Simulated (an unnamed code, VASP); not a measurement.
# Cross-check of WS2 between VASP and the unnamed code, part 2 of 3

One calculation is typed for both programs; each brings its own data sets. How far apart do they land? The cell is taken from a series of runs on this material, whose earlier steps may have relaxed, scaled, displaced or heated it; both programs get it as it stands.

VASP 6.6.1 and the unnamed code.

So far: The structure; the unnamed code: zone-centre phonons, r2SCAN with rVV10.

**3. VASP: zone-centre phonons, r2SCAN with rVV10**

Level of this step: r2SCAN with rVV10, no spin polarisation; plane waves and PAW (W, S) (VASP).

The same cell, functional and mesh now go to VASP, with its own data sets.

Lines of VASP's logs that name or quote its potential files are left out.

File INCAR:

```
SYSTEM = WS2
PREC = Accurate
ENCUT = 660
EDIFF = 1E-08
NELM = 120
ISMEAR = 0
SIGMA = 0.01
LREAL = .FALSE.
ALGO = Normal
METAGGA = R2SCAN
LUSE_VDW = .TRUE.
IVDW_NL = 2
BPARAM = 11.95
CPARAM = 0.0093
LASPH = .TRUE.
NBANDS = 24
LORBIT = 11
LWAVE = .FALSE.
LCHARG = .FALSE.
ISIF = 2
IBRION = 6
NFREE = 2
POTIM = 0.015
NSW = 1
GGA_COMPAT = .FALSE.
EFERMI = MIDGAP
LMIXTAU = .TRUE.
KPAR = 2
```

File POSCAR:

```
WS2
1.0
    3.1698956120      0.0000000000      0.0000000000
   -1.5849478060      2.7452101273      0.0000000000
    0.0000000000      0.0000000000     12.4935495380
W S
2 4
Direct
    0.3333333333      0.6666666667      0.2500000000
    0.6666666667      0.3333333333      0.7500000000
    0.3333333333      0.6666666667      0.6249115824
    0.6666666667      0.3333333333      0.1249115824
    0.3333333333      0.6666666667      0.8750884176
    0.6666666667      0.3333333333      0.3750884176
```

File KPOINTS:

```
Automatic mesh
0
Gamma
9 9 2
0 0 0
```

The projector-augmented-wave data sets are W and S (PBE family, release 64).

On the command line:

```
mpirun -np 2 vasp_std
```

The program printed:

```text
[banner, memory and clock lines left out]
running    2 mpi-ranks, on    1 nodes
 distrk:  each k-point on    1 cores,    2 groups
 distr:  one band on    1 cores,    1 groups

 POSCAR found type information on POSCAR W S
 POSCAR found :  2 types and       6 ions
|                                                                             |
|               ----> ADVICE to this user running VASP <----                  |
|                                                                             |
|     You have switched on vdW-DFT.                                           |
|     This routine was written and supplied by Jiri Klimes. We recommend      |
|     that you carefully read and cite the following publications:            |
|       J. Klimes, D.R. Bowler, A. Michelides                                 |
|          J. Phys.: Cond Matt. 22 022201 (2010)                              |
|       J. Klimes, D.R. Bowler, A. Michelides                                 |
|          Phys. Rev. B. 83, 195131 (2011)                                    |
|     and references therein.                                                 |
|                                                                             |

|                                                                             |
|               ----> ADVICE to this user running VASP <----                  |
|                                                                             |
|     You enforced a specific xc type in the INCAR file but a different       |
|     [... a line on the potential file left out ...]
|     I HOPE YOU KNOW WHAT YOU ARE DOING!                                     |
|                                                                             |

 LDA part: xc-table for (None), standard interpolation
 POSCAR, INCAR and KPOINTS ok, starting setup
 FFT: planning ... GRIDC
 FFT: planning ... GRID_SOFT
 FFT: planning ... GRID
 WAVECAR not read
 entering main loop
       N       E                     dE             d eps       ncg     rms          rms(c)
Total rVV10 correction in eV:      0.6671703    47.2063438
Total rVV10 correction in eV:      0.6671703    47.2063438
DAV:   1     0.134189214392E+03    0.13419E+03   -0.19015E+04  1152   0.166E+03
DAV:   2    -0.126169207722E+03   -0.26036E+03   -0.25150E+03  1528   0.328E+02
DAV:   3    -0.146037994355E+03   -0.19869E+02   -0.19728E+02  1608   0.810E+01
DAV:   4    -0.146457618690E+03   -0.41962E+00   -0.41841E+00  1520   0.131E+01
DAV:   5    -0.146469087279E+03   -0.11469E-01   -0.11463E-01  1608   0.205E+00    0.368E+01
Total rVV10 correction in eV:      0.6735163    47.2063438
Total rVV10 correction in eV:      0.6735163    47.2063438
DAV:   6    -0.144876247898E+03    0.15928E+01   -0.11736E+01  1640   0.178E+01    0.199E+01
Total rVV10 correction in eV:      0.6633436    47.2063438
Total rVV10 correction in eV:      0.6633436    47.2063438
DAV:   7    -0.140528514887E+03    0.43477E+01   -0.43748E+00  1576   0.133E+01    0.102E+01
Total rVV10 correction in eV:      0.6675528    47.2063438
Total rVV10 correction in eV:      0.6675528    47.2063438
DAV:   8    -0.140298266904E+03    0.23025E+00   -0.75108E-01  1624   0.602E+00    0.613E-01
Total rVV10 correction in eV:      0.6715761    47.2063438
Total rVV10 correction in eV:      0.6715761    47.2063438
DAV:   9    -0.139654196362E+03    0.64407E+00   -0.19622E-01  1456   0.311E+00    0.587E-01
Total rVV10 correction in eV:      0.6744586    47.2063438
Total rVV10 correction in eV:      0.6744586    47.2063438
DAV:  10    -0.139342317658E+03    0.31188E+00   -0.17990E-01  1264   0.383E+00    0.482E-01
Total rVV10 correction in eV:      0.6773529    47.2063438
Total rVV10 correction in eV:      0.6773529    47.2063438
DAV:  11    -0.139364485479E+03   -0.22168E-01   -0.18262E-02  1376   0.140E+00    0.515E-01
Total rVV10 correction in eV:      0.6840378    47.2063438
Total rVV10 correction in eV:      0.6840378    47.2063438
DAV:  12    -0.139646997120E+03   -0.28251E+00   -0.11859E-01  1200   0.311E+00    0.174E-01
Total rVV10 correction in eV:      0.6853061    47.2063438
Total rVV10 correction in eV:      0.6853061    47.2063438
DAV:  13    -0.139646526241E+03    0.47088E-03   -0.27434E-03  1560   0.406E-01    0.145E-01
Total rVV10 correction in eV:      0.6866336    47.2063438
Total rVV10 correction in eV:      0.6866336    47.2063438
DAV:  14    -0.139643562557E+03    0.29637E-02   -0.15409E-03  1400   0.333E-01    0.146E-01
Total rVV10 correction in eV:      0.6867313    47.2063438
Total rVV10 correction in eV:      0.6867313    47.2063438
DAV:  15    -0.139646519344E+03   -0.29568E-02   -0.12808E-03  1376   0.302E-01    0.727E-02
[...]
DAV:  10    -0.139645428018E+03    0.21200E-08   -0.11663E-07  4928   0.302E-03    0.783E-04
Total rVV10 correction in eV:      0.6877828    47.2063438
Total rVV10 correction in eV:      0.6877828    47.2063438
DAV:  11    -0.139645428038E+03   -0.20678E-07   -0.22456E-08  3648   0.133E-03    0.421E-04
Total rVV10 correction in eV:      0.6877828    47.2063438
Total rVV10 correction in eV:      0.6877828    47.2063438
DAV:  12    -0.139645428042E+03   -0.34397E-08   -0.33053E-09  2736   0.528E-04
Total rVV10 correction in eV:      0.6877827    47.2063438
Total rVV10 correction in eV:      0.6877827    47.2063438
[...]
Total rVV10 correction in eV:      0.6889557    47.2063438
DAV:  12    -0.139644934613E+03    0.30117E-04   -0.11117E-07  1304   0.293E-03    0.267E-04
Total rVV10 correction in eV:      0.6889556    47.2063438
Total rVV10 correction in eV:      0.6889556    47.2063438
DAV:  13    -0.139644941219E+03   -0.66060E-05   -0.12435E-08   832   0.100E-03    0.377E-04
Total rVV10 correction in eV:      0.6889557    47.2063438
Total rVV10 correction in eV:      0.6889557    47.2063438
DAV:  14    -0.139644942487E+03   -0.12679E-05   -0.25064E-09   768   0.344E-04    0.292E-04
Total rVV10 correction in eV:      0.6889558    47.2063438
Total rVV10 correction in eV:      0.6889558    47.2063438
DAV:  15    -0.139644943170E+03   -0.68369E-06   -0.76757E-10   736   0.205E-04    0.189E-04
Total rVV10 correction in eV:      0.6889559    47.2063438
Total rVV10 correction in eV:      0.6889559    47.2063438
DAV:  16    -0.139644942864E+03    0.30634E-06   -0.56365E-10   720   0.197E-04    0.104E-04
Total rVV10 correction in eV:      0.6889559    47.2063438
Total rVV10 correction in eV:      0.6889559    47.2063438
DAV:  17    -0.139644942599E+03    0.26472E-06   -0.17807E-10   688   0.948E-05    0.887E-05
Total rVV10 correction in eV:      0.6889559    47.2063438
Total rVV10 correction in eV:      0.6889559    47.2063438
DAV:  18    -0.139644942571E+03    0.27872E-07   -0.35893E-11   720   0.425E-05    0.897E-05
Total rVV10 correction in eV:      0.6889559    47.2063438
Total rVV10 correction in eV:      0.6889559    47.2063438
DAV:  19    -0.139644942341E+03    0.23000E-06   -0.33940E-11   704   0.517E-05    0.667E-05
Total rVV10 correction in eV:      0.6889559    47.2063438
Total rVV10 correction in eV:      0.6889559    47.2063438
DAV:  20    -0.139644942370E+03   -0.28134E-07   -0.37552E-11   720   0.567E-05    0.346E-05
Total rVV10 correction in eV:      0.6889559    47.2063438
Total rVV10 correction in eV:      0.6889559    47.2063438
DAV:  21    -0.139644942399E+03   -0.29453E-07   -0.16993E-12   696   0.202E-05    0.231E-05
Total rVV10 correction in eV:      0.6889559    47.2063438
Total rVV10 correction in eV:      0.6889559    47.2063438
DAV:  22    -0.139644942337E+03    0.61804E-07   -0.70958E-12   648   0.132E-05    0.238E-05
Total rVV10 correction in eV:      0.6889559    47.2063438
Total rVV10 correction in eV:      0.6889559    47.2063438
DAV:  23    -0.139644942340E+03   -0.25170E-08   -0.64389E-12   632   0.729E-06
Total rVV10 correction in eV:      0.6889559    47.2063438
Total rVV10 correction in eV:      0.6889559    47.2063438
Total rVV10 correction in eV:      0.6889559    47.2063438
Total rVV10 correction in eV:      0.6889559    47.2063438
   8 F= -.13964494E+03 E0= -.13964494E+03  d E =0.000000E+00
 Finite differences progress:
  Degree of freedom:   4/  4
  Displacement:        1/  2
  Total:               7/  8
 bond charge predicted
       N       E                     dE             d eps       ncg     rms          rms(c)
Total rVV10 correction in eV:      0.6866125    47.2063438
Total rVV10 correction in eV:      0.6866125    47.2063438
DAV:   1    -0.139639810146E+03    0.51322E-02   -0.10362E+00  1192   0.465E+00    0.565E-01
Total rVV10 correction in eV:      0.6864239    47.2063438
Total rVV10 correction in eV:      0.6864239    47.2063438
DAV:   2    -0.139642942434E+03   -0.31323E-02   -0.40952E-02  1552   0.139E+00    0.518E-01
Total rVV10 correction in eV:      0.6864437    47.2063438
Total rVV10 correction in eV:      0.6864437    47.2063438
DAV:   3    -0.139643726287E+03   -0.78385E-03   -0.93496E-04  1368   0.234E-01    0.420E-01
Total rVV10 correction in eV:      0.6865692    47.2063438
Total rVV10 correction in eV:      0.6865692    47.2063438
DAV:   4    -0.139643539821E+03    0.18647E-03   -0.99168E-04  1536   0.222E-01    0.435E-02
Total rVV10 correction in eV:      0.6865918    47.2063438
Total rVV10 correction in eV:      0.6865918    47.2063438
DAV:   5    -0.139643963273E+03   -0.42345E-03   -0.54285E-04  1272   0.220E-01    0.307E-02
Total rVV10 correction in eV:      0.6865959    47.2063438
Total rVV10 correction in eV:      0.6865959    47.2063438
DAV:   6    -0.139643966791E+03   -0.35185E-05   -0.15281E-04  1368   0.104E-01    0.377E-02
Total rVV10 correction in eV:      0.6866036    47.2063438
Total rVV10 correction in eV:      0.6866036    47.2063438
DAV:   7    -0.139644009744E+03   -0.42953E-04   -0.62908E-05  1272   0.649E-02    0.217E-02
Total rVV10 correction in eV:      0.6866066    47.2063438
Total rVV10 correction in eV:      0.6866066    47.2063438
DAV:   8    -0.139644007538E+03    0.22061E-05   -0.70145E-06  1696   0.159E-02    0.104E-02
Total rVV10 correction in eV:      0.6866061    47.2063438
Total rVV10 correction in eV:      0.6866061    47.2063438
DAV:   9    -0.139644012021E+03   -0.44836E-05   -0.29059E-06  1320   0.150E-02    0.292E-03
Total rVV10 correction in eV:      0.6866080    47.2063438
Total rVV10 correction in eV:      0.6866080    47.2063438
DAV:  10    -0.139644012688E+03   -0.66674E-06   -0.34716E-07  1552   0.474E-03    0.267E-03
Total rVV10 correction in eV:      0.6866088    47.2063438
Total rVV10 correction in eV:      0.6866088    47.2063438
DAV:  11    -0.139644012647E+03    0.41613E-07   -0.10381E-07  1392   0.281E-03    0.170E-03
Total rVV10 correction in eV:      0.6866095    47.2063438
Total rVV10 correction in eV:      0.6866095    47.2063438
DAV:  12    -0.139644012721E+03   -0.74517E-07   -0.29037E-08  1240   0.174E-03    0.797E-04
Total rVV10 correction in eV:      0.6866100    47.2063438
Total rVV10 correction in eV:      0.6866100    47.2063438
DAV:  13    -0.139644012787E+03   -0.66030E-07   -0.30593E-08  1368   0.158E-03    0.389E-04
Total rVV10 correction in eV:      0.6866098    47.2063438
Total rVV10 correction in eV:      0.6866098    47.2063438
DAV:  14    -0.139644012803E+03   -0.16243E-07   -0.76261E-09   736   0.622E-04    0.226E-04
Total rVV10 correction in eV:      0.6866098    47.2063438
Total rVV10 correction in eV:      0.6866098    47.2063438
DAV:  15    -0.139644012802E+03    0.18231E-08   -0.89470E-10   728   0.219E-04
Total rVV10 correction in eV:      0.6866096    47.2063438
Total rVV10 correction in eV:      0.6866096    47.2063438
Total rVV10 correction in eV:      0.6866097    47.2063438
Total rVV10 correction in eV:      0.6866097    47.2063438
   9 F= -.13964401E+03 E0= -.13964401E+03  d E =0.000000E+00
 Finite differences progress:
  Degree of freedom:   4/  4
  Displacement:        2/  2
  Total:               8/  8
```

[end of part 2 of 3]

[Lines on the potential files, build, host, timing and source positions are cut from VASP's logs without a mark.]

[Logs are printed without paths, hosts, clocks, repeated set-up lines and the standing remarks that a program may print on its own settings, such as how far it seeks lower states.]

[Hosts, paths, dates, database ids (printed as entryN), source tags and the programs' standing remarks are cut or masked in the printed files.]

[VASP runs that did not converge can be left out without a line of their own.]
